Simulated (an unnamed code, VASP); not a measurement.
# Cross-check of HfOs between VASP and the unnamed code, part 2 of 2

Wanted: the spread between two codes on one cell, functional and k mesh. The cell is taken from a series of runs on this material, whose earlier steps may have relaxed, scaled, displaced or heated it; both programs get it as it stands.

VASP 6.6.1 and the unnamed code.

So far: Starting point; the unnamed code: zone-centre phonons, PBEsol.

### 3. VASP: zone-centre phonons, PBEsol

Level of this step: PBEsol; plane waves and PAW (Hf_pv, Os) (VASP).

The same cell, functional, mesh and smearing now go to VASP, with its own data sets.

Lines of VASP's logs that name or quote its potential files are left out.

File INCAR:

```
SYSTEM = HfOs
PREC = Accurate
ENCUT = 600
EDIFF = 1E-08
NELM = 120
ISMEAR = 1
SIGMA = 0.2
LREAL = .FALSE.
ALGO = Normal
GGA = PS
NBANDS = 15
LASPH = .TRUE.
LORBIT = 11
LWAVE = .FALSE.
LCHARG = .FALSE.
ISIF = 2
IBRION = 8
GGA_COMPAT = .FALSE.
KPAR = 2
```

File POSCAR:

```
HfOs
1.0
    3.2245294961      0.0000000000      0.0000000000
    0.0000000000      3.2245294961      0.0000000000
    0.0000000000      0.0000000000      3.2245294961
Hf Os
1 1
Direct
    0.0000000000      0.0000000000      0.0000000000
    0.5000000000      0.5000000000      0.5000000000
```

File KPOINTS:

```
Automatic mesh
0
Gamma
16 16 16
0 0 0
```

Potentials, in the order of the species: Hf_pv and Os (PBE family, release 64).

Launch:

```sh
$ mpirun -np 2 vasp_std
```

Numbers of over 12 decimals in the logs are rounded to 6 here.

Output:

```text
[banner, memory and clock lines left out]
running    2 mpi-ranks, on    1 nodes
 distrk:  each k-point on    1 cores,    2 groups
 distr:  one band on    1 cores,    1 groups

 POSCAR found type information on POSCAR HfOs
 POSCAR found :  2 types and       2 ions
|                                                                             |
|               ----> ADVICE to this user running VASP <----                  |
|                                                                             |
|     You enforced a specific xc type in the INCAR file but a different       |
|     [... a line on the potential file left out ...]
|     I HOPE YOU KNOW WHAT YOU ARE DOING!                                     |
|                                                                             |

 LDA part: xc-table for (Slater+PW92), standard interpolation
 POSCAR, INCAR and KPOINTS ok, starting setup
 FFT: planning ... GRIDC
 FFT: planning ... GRID_SOFT
 FFT: planning ... GRID
 WAVECAR not read
 entering main loop
       N       E                     dE             d eps       ncg     rms          rms(c)
DAV:   1     0.781526185895E+02    0.78153E+02   -0.10147E+04  4958   0.129E+03
DAV:   2    -0.211628787643E+02   -0.99315E+02   -0.90851E+02  5797   0.322E+02
DAV:   3    -0.251011669597E+02   -0.39383E+01   -0.38543E+01  6357   0.465E+01
DAV:   4    -0.251444592960E+02   -0.43292E-01   -0.43272E-01  5566   0.582E+00
DAV:   5    -0.251451065127E+02   -0.64722E-03   -0.64719E-03  6267   0.583E-01    0.711E+01
DAV:   6    -0.244185248419E+02    0.72658E+00   -0.11575E+00  6542   0.799E+00    0.376E+01
DAV:   7    -0.242678141325E+02    0.15071E+00   -0.11058E+00  6022   0.741E+00    0.138E+01
DAV:   8    -0.241486764475E+02    0.11914E+00   -0.40739E-01  6743   0.495E+00    0.182E+00
DAV:   9    -0.241445910885E+02    0.40854E-02   -0.30469E-02  5454   0.144E+00    0.963E-01
DAV:  10    -0.241443846089E+02    0.20648E-03   -0.79247E-04  6133   0.218E-01    0.790E-02
DAV:  11    -0.241443865413E+02   -0.19323E-05   -0.26019E-05  5466   0.432E-02    0.704E-02
DAV:  12    -0.241443857340E+02    0.80726E-06   -0.63521E-06  6420   0.201E-02    0.182E-02
DAV:  13    -0.241443859099E+02   -0.17593E-06   -0.38592E-07  6014   0.478E-03    0.484E-03
DAV:  14    -0.241443858822E+02    0.27738E-07   -0.13743E-08  3385   0.116E-03    0.105E-03
DAV:  15    -0.241443859078E+02   -0.25621E-07   -0.50296E-09  2776   0.584E-04    0.785E-04
DAV:  16    -0.241443858968E+02    0.10998E-07   -0.10939E-09  2608   0.371E-04    0.198E-04
DAV:  17    -0.241443858992E+02   -0.24165E-08   -0.19658E-10  2608   0.150E-04
   1 F= -.24144386E+02 E0= -.24144514E+02  d E =0.384970E-03
 Linear response reoptimize wavefunctions to high precision
DAV:   1    -0.241443858986E+02    0.60140E-09   -0.40256E-11  2608   0.560E-05
DAV:   2    -0.241443858986E+02    0.68212E-12   -0.62437E-12  2587   0.255E-05
 Linear response DOF=           2
 Linear response progress:
  Degree of freedom:   1/  2
       N       E                     dE             d eps       ncg     rms          rms(c)
RMM:   1    -0.220183578010E+00   -0.22018E+00    0.40137E+00 13555   0.126E+01
RMM:   2    -0.219701752620E+00    0.48183E-03   -0.36721E-02 18310   0.141E+00    0.656E-01
RMM:   3    -0.219301513066E+00    0.40024E-03   -0.16956E-03 22318   0.201E-01    0.205E-01
RMM:   4    -0.218946131991E+00    0.35538E-03   -0.15660E-04 25789   0.638E-02    0.176E-01
RMM:   5    -0.218543090956E+00    0.40304E-03   -0.35158E-05 23829   0.410E-02    0.171E-02
RMM:   6    -0.218505862170E+00    0.37229E-04   -0.34827E-06 27157   0.107E-02    0.556E-03
RMM:   7    -0.218495530450E+00    0.10332E-04   -0.20051E-06 23827   0.399E-03    0.160E-03
RMM:   8    -0.218497695421E+00   -0.21650E-05    0.83041E-07 24195   0.217E-03    0.277E-03
RMM:   9    -0.218497462787E+00    0.23263E-06   -0.85141E-07 27137   0.671E-04    0.170E-03
RMM:  10    -0.218497756526E+00   -0.29374E-06   -0.99601E-07 27226   0.252E-04    0.857E-05
RMM:  11    -0.218497834959E+00   -0.78432E-07   -0.59115E-07 27595   0.100E-04    0.701E-05
RMM:  12    -0.218497883656E+00   -0.48697E-07   -0.47096E-07 26641   0.527E-05    0.523E-05
RMM:  13    -0.218497897707E+00   -0.14052E-07   -0.21871E-07 28529   0.271E-05    0.694E-05
RMM:  14    -0.218497900002E+00   -0.22947E-08   -0.17658E-07 24791   0.149E-05    0.295E-05
RMM:  15    -0.218497900257E+00   -0.25538E-09   -0.83070E-08 19761   0.909E-06    0.156E-05
 first order change of Fermi-energy   0.17881E-04
 force on displaced ion       1 direction 1 :  -8.067   0.000  -0.000
 Linear response progress:
  Degree of freedom:   2/  2
       N       E                     dE             d eps       ncg     rms          rms(c)
RMM:   1    -0.212626510819E+00   -0.21263E+00   -0.95074E-02 24582   0.224E+00
RMM:   2    -0.213843742349E+00   -0.12172E-02   -0.24729E-03 18473   0.375E-01    0.411E-01
RMM:   3    -0.213507014283E+00    0.33673E-03   -0.25935E-04 17725   0.104E-01    0.224E-01
RMM:   4    -0.213800635588E+00   -0.29362E-03   -0.34889E-04 17850   0.120E-01    0.254E-02
RMM:   5    -0.213845502232E+00   -0.44867E-04   -0.72120E-06 18898   0.214E-02    0.127E-02
RMM:   6    -0.213850212351E+00   -0.47101E-05   -0.76164E-07 20275   0.627E-03    0.611E-03
RMM:   7    -0.213846988260E+00    0.32241E-05   -0.15395E-08 20022   0.156E-03    0.332E-03
RMM:   8    -0.213837325974E+00    0.96623E-05   -0.38528E-08 18938   0.122E-03    0.894E-04
RMM:   9    -0.213835524444E+00    0.18015E-05   -0.16231E-10 20579   0.309E-04    0.342E-04
RMM:  10    -0.213835405432E+00    0.11901E-06   -0.33269E-11 20001   0.676E-05    0.238E-04
RMM:  11    -0.213835470561E+00   -0.65129E-07    0.17767E-10 19666   0.376E-05    0.378E-05
RMM:  12    -0.213835534639E+00   -0.64078E-07    0.11656E-10 20311   0.131E-05    0.147E-05
RMM:  13    -0.213835533968E+00    0.67189E-09    0.15196E-09 19161   0.359E-06    0.292E-06
 first order change of Fermi-energy   0.14933E-03
 force on displaced ion       2 direction 1 :  -8.065  -0.000  -0.000
 Linear response finished
```

Parts of OUTCAR (step 3):

```text
ion  position               nearest neighbor table
   1  0.000  0.000  0.000-   2 2.79   2 2.79   2 2.79   2 2.79   2 2.79   2 2.79   2 2.79   2 2.79

  LATTYP: Found a simple cubic cell.
 ALAT       =     3.2245294961

 Subroutine GETGRP returns: Found 48 space group operations
 (whereof 48 operations were pure point group operations)

The static configuration has the point symmetry O_h .

 Found    165 irreducible k-points:

   k-points           NKPTS =    165   k-points in BZ     NKDIM =    165   number of bands    NBANDS=     15

   dimension x,y,z NGX =    28 NGY =   28 NGZ =   28
   dimension x,y,z NGXF=    56 NGYF=   56 NGZF=   56

   ENCUT  =  600.0 eV  44.10 Ry    6.64 a.u.   6.44  6.44  6.44*2*pi/ulx,y,z

   NELECT =      18.0000    total number of electrons

 k-points in reciprocal lattice and weights: Automatic mesh
   0.00000000  0.00000000  0.00000000       0.000
   0.06250000  0.00000000  0.00000000       0.001
   0.12500000  0.00000000  0.00000000       0.001
   0.18750000  0.00000000  0.00000000       0.001
   0.25000000  0.00000000  0.00000000       0.001
   0.31250000  0.00000000  0.00000000       0.001
   0.37500000  0.00000000  0.00000000       0.001
   0.43750000  0.00000000  0.00000000       0.001
   0.50000000  0.00000000  0.00000000       0.001
[...]
0.50000000  0.50000000  0.43750000       0.001
   0.50000000  0.50000000  0.50000000       0.000

 average (electrostatic) potential at core
       1 -34.6520       2 -44.7502

  Total       -0.1908737     -0.1908737     -0.1908737      0.0000000      0.0000000     -0.0000000
  in kB       -9.1213183     -9.1213183     -9.1213183      0.0000000      0.0000000     -0.0000000
  external PRESSURE =      -9.1213183 kB  Pullay stress =       0.0000000 kB

  energy-cutoff  :      600.00
  volume of cell :       33.53
      direct lattice vectors                 reciprocal lattice vectors
     3.224529496  0.000000000  0.000000000     0.310122764  0.000000000  0.000000000
     0.000000000  3.224529496  0.000000000     0.000000000  0.310122764  0.000000000
     0.000000000  0.000000000  3.224529496     0.000000000  0.000000000  0.310122764

 POSITION                                       TOTAL-FORCE (eV/Angst)
 -----------------------------------------------------------------------------------
      0.00000      0.00000      0.00000         0.000000      0.000000      0.000000
      1.61226      1.61226      1.61226         0.000000      0.000000      0.000000
 -----------------------------------------------------------------------------------
    total drift:                               -0.000000      0.000000      0.000000

 Eigenvectors and eigenvalues of the dynamical matrix
 ----------------------------------------------------

   1 f  =    4.626965 THz    29.072077 2PiTHz  154.338930 cm-1    19.135580 meV
             X         Y         Z           dx          dy          dz
      0.000000  0.000000  0.000000     0.704598   -0.139664   -0.000000
      1.612265  1.612265  1.612265    -0.682449    0.135273    0.000000

   2 f  =    4.626965 THz    29.072077 2PiTHz  154.338930 cm-1    19.135580 meV
             X         Y         Z           dx          dy          dz
      0.000000  0.000000  0.000000     0.134656    0.679336    0.190617
      1.612265  1.612265  1.612265    -0.130423   -0.657981   -0.184625

   3 f  =    4.626965 THz    29.072077 2PiTHz  154.338930 cm-1    19.135580 meV
             X         Y         Z           dx          dy          dz
      0.000000  0.000000  0.000000     0.037063    0.186979   -0.692553
      1.612265  1.612265  1.612265    -0.035897   -0.181101    0.670782

   4 f/i=    0.000390 THz     0.002452 2PiTHz    0.013016 cm-1     0.001614 meV
             X         Y         Z           dx          dy          dz
      0.000000  0.000000  0.000000     0.531542    0.332639   -0.301412
      1.612265  1.612265  1.612265     0.548794    0.343436   -0.311195

   5 f/i=    0.000390 THz     0.002452 2PiTHz    0.013016 cm-1     0.001614 meV
             X         Y         Z           dx          dy          dz
      0.000000  0.000000  0.000000    -0.166054   -0.288308   -0.611015
      1.612265  1.612265  1.612265    -0.171443   -0.297666   -0.630846

   6 f/i=    0.000390 THz     0.002452 2PiTHz    0.013016 cm-1     0.001614 meV
             X         Y         Z           dx          dy          dz
      0.000000  0.000000  0.000000     0.417042   -0.538762    0.140877
      1.612265  1.612265  1.612265     0.430578   -0.556248    0.145449

 ELASTIC MODULI CONTR FROM IONIC RELAXATION (kBar)
 Direction    XX          YY          ZZ          XY          YZ          ZX
 --------------------------------------------------------------------------------
 XX           0.0000      0.0000      0.0000      0.0000      0.0000      0.0000
 YY           0.0000      0.0000      0.0000      0.0000      0.0000      0.0000
 ZZ           0.0000      0.0000      0.0000      0.0000      0.0000      0.0000
 XY           0.0000      0.0000      0.0000      0.0000      0.0000      0.0000
 YZ           0.0000      0.0000      0.0000      0.0000      0.0000      0.0000
 ZX           0.0000      0.0000      0.0000      0.0000      0.0000      0.0000
 --------------------------------------------------------------------------------
```

Harder data sets than Hf_pv exist (the GW ones), and pressures, volumes and forces can shift noticeably with them. The PAW data sets were made with PBE, which is usual practice but a small mismatch for other functionals.

### 4. Differences

Known differences besides the potentials themselves: VASP's run holds the zone centre alone; the data sets hold 42 valence electrons in the unnamed code (on its PAW soft_1 files) and 18 in VASP; the cutoff is 420 eV in the unnamed code and 600 eV in VASP; the unnamed code makes its cores anew for this functional, VASP keeps those of its PBE data sets. Total energies have different zeros and are not compared.

The two programs side by side:

| quantity | unnamed code | VASP | difference |
| --- | --- | --- | --- |
| optical mode 1 to 3 (cm⁻¹) | 155.9 | 154.3 | +1.04 % |

Modes are paired by rising frequency, not by their patterns, so a pair may set unlike modes beside each other; they are those without the splitting of longitudinal modes.

### 5. Results

| Property | Result |
| --- | --- |
| r.m.s. difference of the optical zone-centre modes, each program's sorted by frequency (zone-centre phonons, PBEsol) | 1.6 cm⁻¹ |
| difference in optical mode 1 to 3 (zone-centre phonons, PBEsol) | +1.0 % |

**Reading.** The r.m.s. difference of the optical zone-centre modes, each program's sorted by frequency is 1.6 cm⁻¹ (zone-centre phonons, PBEsol). The data sets hold unlike numbers of valence electrons (42 in the unnamed code and 18 in VASP), so part of the differences may come from the potentials. Among the rows given in per cent, the largest difference of the zone-centre phonons, PBEsol pair is in optical mode 1 to 3, +1.0 %. How closely two codes agree says nothing of how well the functional describes the real material.

[Lines on the potential files, build, host, timing and source positions are cut from VASP's logs without a mark.]

[Logs are printed without paths, hosts, clocks, repeated set-up lines and the standing remarks that a program may print on its own settings, such as how far it seeks lower states.]

[Hosts, paths, dates, database ids (printed as entryN), source tags and the programs' standing remarks are cut or masked in the printed files.]

[VASP runs that did not converge can be left out without a line of their own.]
